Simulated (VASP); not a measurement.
**Band gap of BiPbIO2: cutoff, mesh and cell**

How far does the LDA gap of BiPbIO2 depend on cutoff, mesh and cell? The starting structure is a computed structure from the Materials Project. The atoms were first relaxed with LDA in that cell, in a run that isn't shown, and the relaxed structure is the one below.

Program: VASP 6.6.1. Level of theory: Kohn-Sham DFT with plane waves and PAW; LDA. Results are calculated unless marked as measured.

## Step 1: Set-up

It takes space group I4mm (No. 107, tetragonal). Conventional cell: a = 4.073 Å, b = 4.073 Å, c = 13.883 Å, α = 90.00°, β = 90.00°, γ = 90.00°. Nearest to Bi lie 4 O at 2.30 Å and 4 I at 3.57 Å. Nearest to Pb lie 4 O at 2.40 Å. I has 4 Bi at 3.57 Å nearest. O has 2 Bi at 2.30 Å and 2 Pb at 2.40 Å nearest. Farther neighbours and most contacts between anions are not listed.

Structure file:

```cif
data_structure
_symmetry_space_group_name_H-M 'P 1'
_symmetry_Int_Tables_number 1
_cell_length_a 4.0735
_cell_length_b 4.0735
_cell_length_c 7.5155
_cell_angle_alpha 105.724
_cell_angle_beta 105.724
_cell_angle_gamma 90.000
_cell_volume 115.18
loop_
_atom_site_label
_atom_site_type_symbol
_atom_site_fract_x
_atom_site_fract_y
_atom_site_fract_z
_atom_site_occupancy
Bi1 Bi 0.66625 0.66625 0.33250 1
Pb2 Pb 0.33435 0.33435 0.66870 1
I3 I 0.01382 0.01382 0.02764 1
O4 O 0.24279 0.74279 0.48558 1
O5 O 0.74279 0.24279 0.48558 1
```

## Step 2: Reference bands

File INCAR:

```
SYSTEM = BiPbIO2
PREC = Accurate
ENCUT = 460
EDIFF = 1E-06
NELM = 100
ISMEAR = 0
SIGMA = 0.03
LREAL = .FALSE.
ALGO = Normal
GGA = CA
NBANDS = 39
LORBIT = 11
LWAVE = .FALSE.
LCHARG = .FALSE.
KPAR = 8
LASPH = .TRUE.
```

File POSCAR:

```
BiPbIO2
1.0
   -4.0734620000      0.0000000000      0.0000000000
    0.0000000000      4.0734620000      0.0000000000
    2.0367310000     -2.0367310000     -6.9416400000
Bi Pb I O
1 1 1 2
Direct
    0.6662482768      0.6662482768      0.3324965535
    0.3343499540      0.3343499540      0.6686999080
    0.0138218435      0.0138218435      0.0276436871
    0.2427904628      0.7427904628      0.4855809257
    0.7427904628      0.2427904628      0.4855809257
```

File KPOINTS:

```
Automatic mesh
0
Gamma
6 6 6
0 0 0
```

File KPOINTS_OPT:

```
Line mode
8
Line-mode
Reciprocal
  0.00000000   0.00000000   0.00000000 GAMMA
  0.50000000   0.50000000  -0.50000000 X

  0.50000000   0.50000000  -0.50000000 X
  0.54304405   0.45695595  -0.50000000 Y

  0.54304405   0.45695595  -0.50000000 Y
  0.54304405   0.00000000  -0.27152203 S

  0.54304405   0.00000000  -0.27152203 S
  0.00000000   0.00000000   0.00000000 GAMMA

  0.00000000   0.00000000   0.00000000 GAMMA
  0.00000000   0.00000000   0.50000000 Z

  0.00000000   0.00000000   0.50000000 Z
  0.45695595   0.00000000   0.27152203 S1

  0.45695595   0.00000000   0.27152203 S1
  0.50000000   0.00000000   0.00000000 N

  0.50000000   0.00000000   0.00000000 N
  0.50000000   0.50000000  -0.25000000 P

  0.50000000   0.50000000  -0.25000000 P
  0.45695595   0.45695595   0.04304405 Y1

  0.45695595   0.45695595   0.04304405 Y1
  0.00000000   0.00000000   0.50000000 Z

  0.50000000   0.50000000  -0.50000000 X
  0.50000000   0.50000000  -0.25000000 P
```

The projector-augmented-wave data sets are Bi_d, Pb_d, I and O (LDA family, release 64).

Command:

```bash
$ mpirun -np 8 vasp_std
```

The program printed:

```text
[banner, memory and clock lines left out]
running    8 mpi-ranks, on    1 nodes
 distrk:  each k-point on    1 cores,    8 groups
 distr:  one band on    1 cores,    1 groups

 POSCAR found type information on POSCAR BiPbI O
 POSCAR found :  4 types and       5 ions
|                                                                             |
|           W    W    AA    RRRRR   N    N  II  N    N   GGGG   !!!           |
|           W    W   A  A   R    R  NN   N  II  NN   N  G    G  !!!           |
|           W    W  A    A  R    R  N N  N  II  N N  N  G       !!!           |
|           W WW W  AAAAAA  RRRRR   N  N N  II  N  N N  G  GGG   !            |
|           WW  WW  A    A  R   R   N   NN  II  N   NN  G    G                |
|           W    W  A    A  R    R  N    N  II  N    N   GGGG   !!!           |
|                                                                             |
|     For optimal performance we recommend to set                             |
|       NCORE = 2 up to number-of-cores-per-socket                            |
|     NCORE specifies how many cores store one orbital (NPAR=cpu/NCORE).      |
|     This setting can greatly improve the performance of VASP for DFT.       |
|     The default, NCORE=1 might be grossly inefficient on modern             |
|     multi-core architectures or massively parallel machines. Do your        |
|     Unfortunately you need to use the default for GW and RPA                |
|     calculations (for HF NCORE is supported but not extensively tested      |
|     yet).                                                                   |
|                                                                             |

 LDA part: xc-table for (Slater(with rela. corr.)+CA(PZ))
 , standard interpolation
 POSCAR, INCAR and KPOINTS ok, starting setup
 FFT: planning ... GRIDC
 FFT: planning ... GRID_SOFT
 FFT: planning ... GRID
 WAVECAR not read
 entering main loop
       N       E                     dE             d eps       ncg     rms          rms(c)
DAV:   1     0.511378202667E+03    0.51138E+03   -0.20437E+04  2340   0.123E+03
DAV:   2     0.363105171517E+02   -0.47507E+03   -0.43957E+03  2371   0.375E+02
DAV:   3    -0.288789673731E+02   -0.65189E+02   -0.62890E+02  2852   0.150E+02
DAV:   4    -0.319691934078E+02   -0.30902E+01   -0.30740E+01  2761   0.346E+01
DAV:   5    -0.321030089938E+02   -0.13382E+00   -0.13380E+00  3364   0.751E+00    0.120E+01
DAV:   6    -0.280928422892E+02    0.40102E+01   -0.11254E+01  3522   0.376E+01    0.579E+00
DAV:   7    -0.278424962165E+02    0.25035E+00   -0.23688E+00  3081   0.958E+00    0.273E+00
DAV:   8    -0.278011099322E+02    0.41386E-01   -0.57501E-01  2787   0.361E+00    0.949E-01
DAV:   9    -0.277863838043E+02    0.14726E-01   -0.17475E-02  3672   0.139E+00    0.310E-01
DAV:  10    -0.277870301916E+02   -0.64639E-03   -0.62203E-03  3091   0.621E-01    0.150E-01
DAV:  11    -0.277868056702E+02    0.22452E-03   -0.86229E-04  3880   0.235E-01    0.302E-02
DAV:  12    -0.277868107301E+02   -0.50599E-05   -0.13738E-04  3043   0.705E-02    0.226E-02
DAV:  13    -0.277868096086E+02    0.11216E-05   -0.14921E-05  3536   0.221E-02    0.717E-03
DAV:  14    -0.277868095712E+02    0.37354E-07   -0.97034E-07  1820   0.849E-03
   1 F= -.27786810E+02 E0= -.27786810E+02  d E =-.181615E-16
 Start KPOINTS_OPT (optional k-point list driver)
k-point batch [1-30\88]
       N       E                     dE             ncg
DAV:   1     0.618178340935E+04   -0.28705E+05     2340
DAV:   2    -0.767404804694E+04   -0.13856E+05     2401
DAV:   3    -0.957217291476E+04   -0.18981E+04     2892
DAV:   4    -0.966527308799E+04   -0.93100E+02     2793
DAV:   5    -0.966911138939E+04   -0.38383E+01     3419
DAV:   6    -0.966919980397E+04   -0.88415E-01     3088
DAV:   7    -0.966920232086E+04   -0.25169E-02     3442
DAV:   8    -0.966920236575E+04   -0.44894E-04     3048
DAV:   9    -0.966920236666E+04   -0.91104E-06     1788
[...]
k-point batch [61-88\88]
       N       E                     dE             ncg
DAV:   1     0.826657400621E+04   -0.33179E+05     2184
DAV:   2    -0.467800908555E+04   -0.12945E+05     2271
DAV:   3    -0.638154724635E+04   -0.17035E+04     2674
DAV:   4    -0.646011900396E+04   -0.78572E+02     2608
DAV:   5    -0.646352111443E+04   -0.34021E+01     3247
DAV:   6    -0.646358506725E+04   -0.63953E-01     2850
DAV:   7    -0.646358725506E+04   -0.21878E-02     3247
DAV:   8    -0.646358729002E+04   -0.34955E-04     2786
DAV:   9    -0.646358729081E+04   -0.79534E-06     1711
```

Run time: 57 s. Hardware: 8 MPI ranks of AMD EPYC 7R43, shared host; peak memory 2.3 GiB; 7.2 min of CPU time.

The logs omit lines about the potential files and the build; timing stands in the text.

From OUTCAR (step 2):

```text
ion  position               nearest neighbor table
   1  0.666  0.666  0.332-   4 2.30   5 2.30   4 2.30   5 2.30   3 3.57   3 3.57   3 3.57   3 3.57
                             2 3.71   2 3.71   2 3.71   2 3.71
   2  0.334  0.334  0.669-   4 2.40   5 2.40   4 2.40   5 2.40   1 3.71   1 3.71   1 3.71   1 3.71
                             3 3.81   3 3.81   3 3.81   3 3.81
   3  0.014  0.014  0.028-   1 3.57   1 3.57   1 3.57   1 3.57   2 3.81   2 3.81   2 3.81   2 3.81

  LATTYP: Found a body centered tetragonal cell.
 ALAT       =     4.0734620000
 C/A-ratio  =     3.4082262213

 Subroutine GETGRP returns: Found  8 space group operations
 (whereof  8 operations were pure point group operations)

The static configuration has the point symmetry C_4v.

 Found     30 irreducible k-points:

   k-points           NKPTS =     30   k-points in BZ     NKDIM =     30   number of bands    NBANDS=     39

   dimension x,y,z NGX =    28 NGY =   28 NGZ =   54
   dimension x,y,z NGXF=    56 NGYF=   56 NGZF=  108

   ENCUT  =  460.0 eV  33.81 Ry    5.81 a.u.   7.12  7.12 13.14*2*pi/ulx,y,z

   NELECT =      48.0000    total number of electrons

 k-points in reciprocal lattice and weights: Automatic mesh
   0.00000000  0.00000000  0.00000000       0.005
   0.16666667  0.00000000 -0.00000000       0.037
   0.33333333  0.00000000 -0.00000000       0.037
   0.50000000  0.00000000 -0.00000000       0.019
   0.16666667  0.16666667 -0.00000000       0.037
   0.33333333  0.16666667 -0.00000000       0.074
   0.50000000  0.16666667  0.00000000       0.074
  -0.33333333  0.16666667  0.00000000       0.074
  -0.16666667  0.16666667  0.00000000       0.019
[...]
0.16666667  0.16666667  0.33333333       0.019
   0.00000000  0.00000000  0.50000000       0.005

 average (electrostatic) potential at core
       1-105.9476       2 -91.3187       3 -90.6231       4 -70.7376       5 -70.7376

 E-fermi :   4.6592

 k-point     1 :       0.0000    0.0000    0.0000
  band No.  band energies     occupation
    ...
     20       2.7645      2.00000
     21       2.9352      2.00000
     22       3.9071      2.00000
     23       4.0194      2.00000
     24       4.0194      2.00000
     25       6.0473      0.00000
     26       8.7734      0.00000
     27       9.5513      0.00000
     28       9.5513      0.00000
     29      10.6323      0.00000
    ...

 k-point     2 :       0.1667    0.0000   -0.0000
  band No.  band energies     occupation
    ...
     20       2.5573      2.00000
     21       3.1562      2.00000
     22       3.6201      2.00000
     23       4.0922      2.00000
     24       4.1279      2.00000
     25       6.8578      0.00000
     26       8.3360      0.00000
     27       9.1322      0.00000
     28       9.4489      0.00000
     29      10.2509      0.00000
    ...

 k-point     3 :       0.3333    0.0000   -0.0000
  band No.  band energies     occupation
    ...
     20       2.0959      2.00000
     21       3.1971      2.00000
     22       3.6830      2.00000
     23       4.1497      2.00000
     24       4.3632      2.00000
     25       7.6546      0.00000
     26       8.3349      0.00000
     27       8.9399      0.00000
     28       9.3424      0.00000
     29      10.1040      0.00000
    ...

  Total       -3.4297132     -3.4297132     -2.1609476      0.0000000      0.0000000      0.0000000
  in kB      -47.7066545    -47.7066545    -30.0583677      0.0000000      0.0000000      0.0000000
  external PRESSURE =     -41.8238923 kB  Pullay stress =       0.0000000 kB

  energy-cutoff  :      460.00
  volume of cell :      115.18
      direct lattice vectors                 reciprocal lattice vectors
    -4.073462000  0.000000000  0.000000000    -0.245491427  0.000000000 -0.072029088
     0.000000000  4.073462000  0.000000000     0.000000000  0.245491427 -0.072029088
     2.036731000 -2.036731000 -6.941640000     0.000000000  0.000000000 -0.144058176

 POSITION                                       TOTAL-FORCE (eV/Angst)
 -----------------------------------------------------------------------------------
     -2.03673      2.03673     -2.30807         0.000000     -0.000000      0.000500
      0.00000     -0.00000     -4.64187         0.000000     -0.000000      0.000175
      0.00000     -0.00000     -0.19189        -0.000000      0.000000     -0.001448
      0.00000      2.03673     -3.37073        -0.000000      0.000000      0.000386
     -2.03673     -0.00000     -3.37073        -0.000000      0.000000      0.000386
 -----------------------------------------------------------------------------------
    total drift:                                0.000039     -0.000039      0.000008

  FREE ENERGIE OF THE ION-ELECTRON SYSTEM (eV)
  ---------------------------------------------------
  free  energy   TOTEN  =       -27.7868095712 eV

  energy  without entropy=      -27.7868095712  energy(sigma->0) =      -27.78680957

 total charge
# of ion       s       p       d       tot
------------------------------------------
    1        1.621   0.905  10.009  12.535
    2        1.456   0.510   9.863  11.830
    3        1.513   2.778   0.009   4.300
    4        1.573   3.369   0.000   4.942
    5        1.573   3.369   0.000   4.942
--------------------------------------------------
tot          7.736  10.932  19.882  38.550

[... 3 further parts left out ...]
```

Spin-orbit coupling is off here; with elements this heavy it can split and shift levels by tenths of an eV, and by up to about 1 eV where a band edge is a 6p state. At this level the cell is under a tension of 4.2 GPa, so at these settings it is away from equilibrium.

The reference gap is 1.556 eV.

## Step 3: Bands with cell and atoms relaxed by LDA

Against step 2 the input has another starting structure. The cell comes from a relaxation at this level, not shown (105.55 Å³).

INCAR is that of step 2.

File POSCAR:

```
BiPbIO2
1.0
   -3.9755609637      0.0000000000      0.0000000000
    0.0000000000      3.9755609637      0.0000000000
    1.9877804818     -1.9877804818     -6.6782851903
Bi Pb I O
1 1 1 2
Direct
    0.6627034891      0.6627034891      0.3254069782
    0.3413658300      0.3413658300      0.6827316600
    0.0085966273      0.0085966273      0.0171932546
    0.2436675267      0.7436675267      0.4873350536
    0.7436675267      0.2436675267      0.4873350536
```

KPOINTS is that of step 2.

File KPOINTS_OPT:

```
Line mode
8
Line-mode
Reciprocal
  0.00000000   0.00000000   0.00000000 GAMMA
  0.50000000   0.50000000  -0.50000000 X

  0.50000000   0.50000000  -0.50000000 X
  0.54429727   0.45570273  -0.50000000 Y

  0.54429727   0.45570273  -0.50000000 Y
  0.54429727   0.00000000  -0.27214863 S

  0.54429727   0.00000000  -0.27214863 S
  0.00000000   0.00000000   0.00000000 GAMMA

  0.00000000   0.00000000   0.00000000 GAMMA
  0.00000000   0.00000000   0.50000000 Z

  0.00000000   0.00000000   0.50000000 Z
  0.45570273   0.00000000   0.27214863 S1

  0.45570273   0.00000000   0.27214863 S1
  0.50000000   0.00000000   0.00000000 N

  0.50000000   0.00000000   0.00000000 N
  0.50000000   0.50000000  -0.25000000 P

  0.50000000   0.50000000  -0.25000000 P
  0.45570273   0.45570273   0.04429727 Y1

  0.45570273   0.45570273   0.04429727 Y1
  0.00000000   0.00000000   0.50000000 Z

  0.50000000   0.50000000  -0.50000000 X
  0.50000000   0.50000000  -0.25000000 P
```

Command:

```bash
$ mpirun -np 8 vasp_std
```

The program printed:

```text
[banner, memory and clock lines left out]
running    8 mpi-ranks, on    1 nodes
[...]
[... a notice as in an earlier step ...]

 LDA part: xc-table for (Slater(with rela. corr.)+CA(PZ))
 , standard interpolation
 POSCAR, INCAR and KPOINTS ok, starting setup
[...]
entering main loop
       N       E                     dE             d eps       ncg     rms          rms(c)
DAV:   1     0.523869109753E+03    0.52387E+03   -0.20735E+04  2340   0.127E+03
DAV:   2     0.380369807254E+02   -0.48583E+03   -0.44979E+03  2362   0.388E+02
DAV:   3    -0.288794689028E+02   -0.66916E+02   -0.64408E+02  2847   0.153E+02
DAV:   4    -0.320568604305E+02   -0.31774E+01   -0.31619E+01  2769   0.349E+01
[...]
DAV:  12    -0.279054545269E+02   -0.12205E-04   -0.16595E-04  2980   0.643E-02    0.239E-02
DAV:  13    -0.279054532527E+02    0.12742E-05   -0.84735E-06  3297   0.216E-02    0.102E-02
DAV:  14    -0.279054527499E+02    0.50277E-06   -0.33364E-06  2960   0.133E-02
   1 F= -.27905453E+02 E0= -.27905453E+02  d E =-.145394E-11
 Start KPOINTS_OPT (optional k-point list driver)
k-point batch [1-30\88]
       N       E                     dE             ncg
DAV:   1     0.793481112871E+04   -0.27972E+05     2347
DAV:   2    -0.628727382834E+04   -0.14222E+05     2411
DAV:   3    -0.822222086367E+04   -0.19349E+04     2934
DAV:   4    -0.831253474926E+04   -0.90314E+02     2794
DAV:   5    -0.831633656442E+04   -0.38018E+01     3397
DAV:   6    -0.831641033209E+04   -0.73768E-01     3041
DAV:   7    -0.831641309257E+04   -0.27605E-02     3459
DAV:   8    -0.831641312733E+04   -0.34761E-04     3034
DAV:   9    -0.831641312811E+04   -0.77560E-06     1761
[...]
k-point batch [61-88\88]
       N       E                     dE             ncg
DAV:   1     0.984992776322E+04   -0.32644E+05     2191
DAV:   2    -0.323347356739E+04   -0.13083E+05     2248
DAV:   3    -0.494501981056E+04   -0.17115E+04     2673
DAV:   4    -0.502281752708E+04   -0.77798E+02     2616
DAV:   5    -0.502622681729E+04   -0.34093E+01     3247
DAV:   6    -0.502630057776E+04   -0.73760E-01     2864
DAV:   7    -0.502630295417E+04   -0.23764E-02     3285
DAV:   8    -0.502630299296E+04   -0.38797E-04     2832
DAV:   9    -0.502630299372E+04   -0.75407E-06     1709
```

The job ended after 62 s (8 MPI ranks; peak memory 2.2 GiB).

Parts of OUTCAR (step 3):

```text
  Total       -0.1750587     -0.1750587     -0.1788178      0.0000000      0.0000000     -0.0000000
  in kB       -2.6572508     -2.6572508     -2.7143103      0.0000000      0.0000000     -0.0000000
  external PRESSURE =      -2.6762706 kB  Pullay stress =       0.0000000 kB

 POSITION                                       TOTAL-FORCE (eV/Angst)
 -----------------------------------------------------------------------------------
     -1.98778      1.98778     -2.17316        -0.000000      0.000000     -0.003710
     -0.00000      0.00000     -4.55948        -0.000000      0.000000     -0.000712
     -0.00000      0.00000     -0.11482         0.000000     -0.000000      0.002886
      0.00000      1.98778     -3.25456         0.000000     -0.000000      0.000768
     -1.98778     -0.00000     -3.25456         0.000000     -0.000000      0.000768
 -----------------------------------------------------------------------------------
    total drift:                               -0.000153      0.000153     -0.001187

  FREE ENERGIE OF THE ION-ELECTRON SYSTEM (eV)
  ---------------------------------------------------
  free  energy   TOTEN  =       -27.9054527499 eV

  energy  without entropy=      -27.9054527499  energy(sigma->0) =      -27.90545275

[... 1 part as in an earlier step ...]

[... 2 further parts left out ...]
[key lines of the parts left out:]
E-fermi :   5.6924
```

With cell and atoms relaxed by LDA the gap is 1.613 eV, +0.057 eV from the reference.

[end of part 1 of 2]

[Lines on the potential files, build, host, timing and source positions are cut from VASP's logs without a mark.]

[Logs are printed without paths, hosts, clocks, repeated set-up lines and the standing remarks that a program may print on its own settings, such as how far it seeks lower states.]

[Hosts, paths, dates, database ids (printed as entryN), source tags and the programs' standing remarks are cut or masked in the printed files.]
